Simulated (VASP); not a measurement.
# Li12B4N7 (a cell with a defect) in VASP: single point with PBE

Aim: the single point of Li12B4N7 (a cell with a defect) with PBE.

Program: VASP 6.6.1. These are calculated values, not measurements. Logs are shortened: lines on timing, memory, paths and dates and some standing lists are left out, and cuts for length are marked.

## (1) The cell of the first run

The cell holds a defect, 23 atoms: a = 7.016 Å, b = 7.016 Å, c = 6.567 Å, α = 62.09°, β = 62.09°, γ = 55.81°.

## (2) Single point, PBE (N vacancy, charge +3, ions relaxed)

Input file INCAR:

```
PREC     = Accurate       # precision mode
ENCUT    = 520            # plane-wave cutoff, eV
EDIFF    = 1E-6           # SCF threshold, eV
ISMEAR   = -1             # smearing method
SIGMA    = 0.01           # smearing width, eV
LREAL    = Auto         
LASPH    = True           # aspherical terms in the spheres
NELM     = 100            # most SCF steps
ALGO     = Normal         # electronic algorithm
ISIF     = 2              # what is computed and relaxed
LWAVE    = False          # write WAVECAR
LCHARG   = False          # write CHGCAR
GGA      = PE             # functional
NELECT   = 80.0         
NBANDS   = 58             # bands
```

Input file KPOINTS:

```
Automatic mesh
0
Gamma
  3 3 3
```

Input file POSCAR:

```
Li12B4N7
1.0
    0.0000000000      4.6435000000      5.2592000000
    4.6435000000      0.0000000000      5.2592000000
    4.6435000000      4.6435000000      0.0000000000
Li B N
12 4 7
Direct
    0.2595899985      0.2595899985      0.7582499430
    0.7404100015      0.7404100015      0.2774299400
    0.0000000000      0.0000000000      0.5109919410
    0.5000000000      0.5000000000     -0.0093525752
    0.4099680133      0.8559030019      0.1057387225
    0.8754732731      0.3716607949      0.6363803495
    0.6283392051      0.1245267269      0.8835144175
    0.1440969981      0.5900319867      0.3716097377
    0.8559030019      0.4099680133      0.1057387225
    0.3716607949      0.8754732731      0.6363803495
    0.1245267269      0.6283392051      0.8835144175
    0.5900319867      0.1440969981      0.3716097377
    0.0000000000      0.0000000000      0.0129193404
    0.5000000000      0.5000000000      0.4923749247
    0.2408354470      0.2408354470      0.2510024910
    0.7591645530      0.7591645530      0.7326733850
    0.5000000000      0.5000000000      0.6974836531
    0.4440221343      0.0335168420      0.2553493279
    0.9664831580      0.5559778657      0.7328883041
    0.0000000000      0.0000000000      0.8153901673
    0.5000000000      0.5000000000      0.2860750714
    0.0335168420      0.4440221343      0.2553493279
    0.5559778657      0.9664831580      0.7328883041
```

Potentials or basis: VASP PAW PBE potentials, release 64 (Li_sv, B, N).

Launch:

```console
cat potpaw_PBE.64/Li_sv/POTCAR potpaw_PBE.64/B/POTCAR potpaw_PBE.64/N/POTCAR > POTCAR
mpirun -np 1 vasp_std > vasp.out
```

OUTCAR:

```text
PREC = Accurate
   ENCUT = 520
   EDIFF = 1E-6
   ISMEAR = -1
   LREAL = Auto
   LASPH = True
   NELM = 100
   ISIF = 2
   GGA = PE
   NELECT = 80.0

 ion  position               nearest neighbor table
   1  0.260  0.260  0.758-  19 1.94  23 1.94   7 2.60  11 2.60
   2  0.740  0.740  0.277-  18 1.94  22 1.94   6 2.60  10 2.60
   3  0.000  0.000  0.511-  20 2.00
   4  0.500  0.500  0.991-  17 1.93  21 1.94  10 2.59  11 2.59   6 2.59   7 2.59   8 2.60  12 2.60
                             9 2.60   5 2.60
   5  0.410  0.856  0.106-  21 2.05  18 2.07  23 2.10   7 2.57   4 2.60
   6  0.875  0.372  0.636-  20 2.12  19 2.13  17 2.14  22 2.14   8 2.57   4 2.59   7 2.60   2 2.60

   7  0.628  0.125  0.884-  20 2.12  18 2.13  17 2.14  23 2.14   5 2.57   4 2.59   6 2.60   1 2.60
[... 5 lines left out ...]
  11  0.125  0.628  0.884-  20 2.12  22 2.13  17 2.14  19 2.14   9 2.57   4 2.59  10 2.60   1 2.60

  12  0.590  0.144  0.372-  21 2.05  23 2.07  18 2.10  10 2.57   4 2.60
  13  0.000  0.000  0.013-  20 1.30
  14  0.500  0.500  0.492-  17 1.35  21 1.35
  15  0.241  0.241  0.251-  18 1.35  22 1.35
  16  0.759  0.759  0.733-  19 1.35  23 1.35
  17  0.500  0.500  0.697-  14 1.35   4 1.93   7 2.14  10 2.14  11 2.14   6 2.14
  18  0.444  0.034  0.255-  15 1.35   2 1.94   5 2.07  12 2.10   7 2.13  10 2.14
  19  0.966  0.556  0.733-  16 1.35   1 1.94   8 2.07   9 2.10   6 2.13  11 2.14
  20  0.000  0.000  0.815-  13 1.30   3 2.00   7 2.12  10 2.12  11 2.12   6 2.12
  21  0.500  0.500  0.286-  14 1.35   4 1.94   9 2.05   5 2.05  12 2.05   8 2.05
  22  0.034  0.444  0.255-  15 1.35   2 1.94   9 2.07   8 2.10  11 2.13   6 2.14
  23  0.556  0.966  0.733-  16 1.35   1 1.94  12 2.07   5 2.10  10 2.13   7 2.14

  LATTYP: Found a body centered tetragonal cell.
 ALAT       =     6.5669006769
 C/A-ratio  =     1.6017297227

  Lattice vectors:

 A1 = (  -4.6435000000,   0.0000000000,   5.2592000000)
 A2 = (   4.6435000000,   0.0000000000,   5.2592000000)
 A3 = (   0.0000000000,   4.6435000000,  -5.2592000000)

Analysis of symmetry for initial positions (statically):
=====================================================================
 Subroutine PRICEL returns:
 Original cell was already a primitive cell.

 Routine SETGRP: Setting up the symmetry group for a
 body centered tetragonal supercell.

 Subroutine GETGRP returns: Found  4 space group operations
 (whereof  4 operations were pure point group operations)
 out of a pool of 16 trial point group operations.

The static configuration has the point symmetry C_2v.

[... 142 lines left out ...]
   NFREE  =      0    steps in history (QN), initial steepest desc. (CG)
   ISIF   =      2    stress and relaxation
   ISYM   =      2    0-nonsym 1-usesym 2-fastsym
   POTIM  = 0.5000    time-step for ionic-motion
   TEBEG  =    0.0;   TEEND  =   0.0 temperature during run
   PSTRESS=    0.0 pullay stress
   NELECT =      80.0000    total number of electrons
   NUPDOWN=      -1.0000    fix difference up-down
   EMIN   =  10.00;   EMAX   =-10.00  energy-range for DOS
   EFERMI =   0.00;   METHOD = LEGACY
   ISMEAR =    -1;   SIGMA  =   0.01  broadening in eV -4-tet -1-fermi 0-gaus
   EFERMI_NEDOS =   21; number of points for ismear=-14 and -15
   IALGO  =     38    algorithm
   IMIX   =      4    mixing-type and parameters
     AMIX     =   0.40;   BMIX     =  1.00
     AMIX_MAG =   1.60;   BMIX_MAG =  1.00
  volume/ion in A,a.u.               =       9.86        66.54
  Fermi-wavevector in a.u.,A,eV,Ry     =   1.156710  2.185866 18.204308  1.337979
  Thomas-Fermi vector in A             =   2.293328
   LORBIT       =      0    0 simple, 1 ext, 2 COOP (PROOUT), +10 PAW based schemes
   GGA     = PE    functional components
   LHFCALC =     F    Hartree Fock is set to
   AEXX    =    0.0000 exact exchange contribution
   IVDW    =     0    specifies the selected vdW correction
   LEPSILON=     F    determine dielectric tensor
   LRPA    =     F    only Hartree local field effects (RPA)
 non-spin polarized calculation
  energy-cutoff  :      520.00
  volume of cell :      226.80
 maximum number of plane-waves:      6126
 NGX is ok and might be reduce to    54
   NGX = 27   NGY = 27   NGZ = 25

 number of electron      79.9999987 magnetization

 Free energy of the ion-electron system (eV)
  ---------------------------------------------------
  ext. energy  EPLUGINS =         0.00000000
  ---------------------------------------------------
  free energy    TOTEN  =      -131.58112759 eV

  energy without entropy =     -131.57522157  energy(sigma->0) =     -131.57817458

 E-fermi :   1.1576     XC(G=0):  -9.0255

 val. band max:        1.1541758420   @ k =   0.3333   0.0000   0.3333
 cond. band min:       1.1693707407   @ k =   0.3333   0.0000   0.3333
 fundamental gap:      0.0151948987
 Fermi energy:         1.1576306359

 k-point     1 :       0.0000    0.0000    0.0000
  band No.  band energies     occupation
      1     -43.4106      2.00000
      2     -42.2884      2.00000
      3     -42.1389      2.00000
      4     -42.1354      2.00000
      5     -41.9374      2.00000
      6     -41.9338      2.00000
[... 429 lines left out ...]
     51       8.1981      0.00000
     52       8.3572      0.00000
 [bands above 52 left out]

------------------------ aborting loop because EDIFF is reached ----------------------------------------

  FORCE on cell =-STRESS in cart. coord.  units (eV):
  Direction    XX          YY          ZZ          XY          YZ          ZX
  --------------------------------------------------------------------------------------
  -------------------------------------------------------------------------------------
  Total      -15.5804337    -15.5804337    -13.9116762     -0.9535845      0.0000000      0.0000000
  in kB     -110.0650775   -110.0650775    -98.2764504     -6.7364205      0.0000000      0.0000000
  external PRESSURE =    -106.1355351 kB  Pullay stress =       0.0000000 kB

 VOLUME and BASIS-vectors are now :
 -----------------------------------------------------------------------------
  energy-cutoff  :      520.00
  volume of cell :      226.80
      direct lattice vectors                 reciprocal lattice vectors
     0.000000000  4.643500000  5.259200000    -0.107677399  0.107677399  0.095071494
     4.643500000  0.000000000  5.259200000     0.107677399 -0.107677399  0.095071494
     4.643500000  4.643500000  0.000000000     0.107677399  0.107677399 -0.095071494

 POSITION                                       TOTAL-FORCE (eV/Angst)
 -----------------------------------------------------------------------------------
      4.72634      4.72634      2.73047         0.003881      0.003881     -0.005776
      4.72634      4.72634      7.78793         0.003881      0.003881      0.005776
      2.37279      2.37279      0.00000        -0.007327     -0.007327      0.000000
      6.92182      6.92182      5.25920         0.007550      0.007550      0.000000
      4.46538      2.39468      6.65747         0.010444     -0.003511     -0.007153
      4.68084      7.02029      6.55893         0.006785      0.004534      0.000788
[... 15 lines left out ...]
      3.24753      1.34135      2.51147        -0.025384      0.000795     -0.008056
      7.89103      5.98485      8.00693        -0.025384      0.000795      0.008056
 -----------------------------------------------------------------------------------
    total drift:                               -0.006675     -0.006675      0.000001

  FREE ENERGIE OF THE ION-ELECTRON SYSTEM (eV)
  ---------------------------------------------------
  free  energy   TOTEN  =      -131.5811275917 eV

  energy  without entropy=     -131.5752215710  energy(sigma->0) =     -131.57817458
```

It took 10 min on 1 thread of Intel Xeon Platinum 8375C at 2.90GHz (Ice Lake), shared host; peak memory 0.38 GiB.

Results:

* Free energy: -131.5811 eV
* Largest force: 0.035 eV/Å
* Band gap on the k mesh: none (metal or under the smearing width)

Forces on the atoms (eV/Å):
```
Li   0.004  0.004 -0.006
Li   0.004  0.004  0.006
Li  -0.007 -0.007  0.000
Li   0.008  0.008  0.000
Li   0.010 -0.004 -0.007
Li   0.007  0.005  0.001
Li   0.007  0.005 -0.001
Li   0.010 -0.004  0.007
Li  -0.004  0.010 -0.007
Li   0.005  0.007  0.001
Li   0.005  0.007 -0.001
Li  -0.004  0.010  0.007
B    0.025  0.025  0.000
B   -0.005 -0.005  0.000
B    0.001  0.001  0.009
B    0.001  0.001 -0.009
N   -0.022 -0.022  0.000
N    0.001 -0.025 -0.008
N    0.001 -0.025  0.008
N   -0.010 -0.010  0.000
N    0.015  0.015  0.000
N   -0.025  0.001 -0.008
N   -0.025  0.001  0.008
```

Caveat: the k mesh is coarse (spacing up to 0.38 Å⁻¹), so the values aren't converged; the cell carries a net charge on a neutralising background, which shifts energy and pressure; the cell is charged against a uniform background, so pressure and absolute levels hang on convention; the cutoff is under 1.25 times the usual one of these potentials, so pressure, stress and relaxed cells hold a basis-set (Pulay) error.
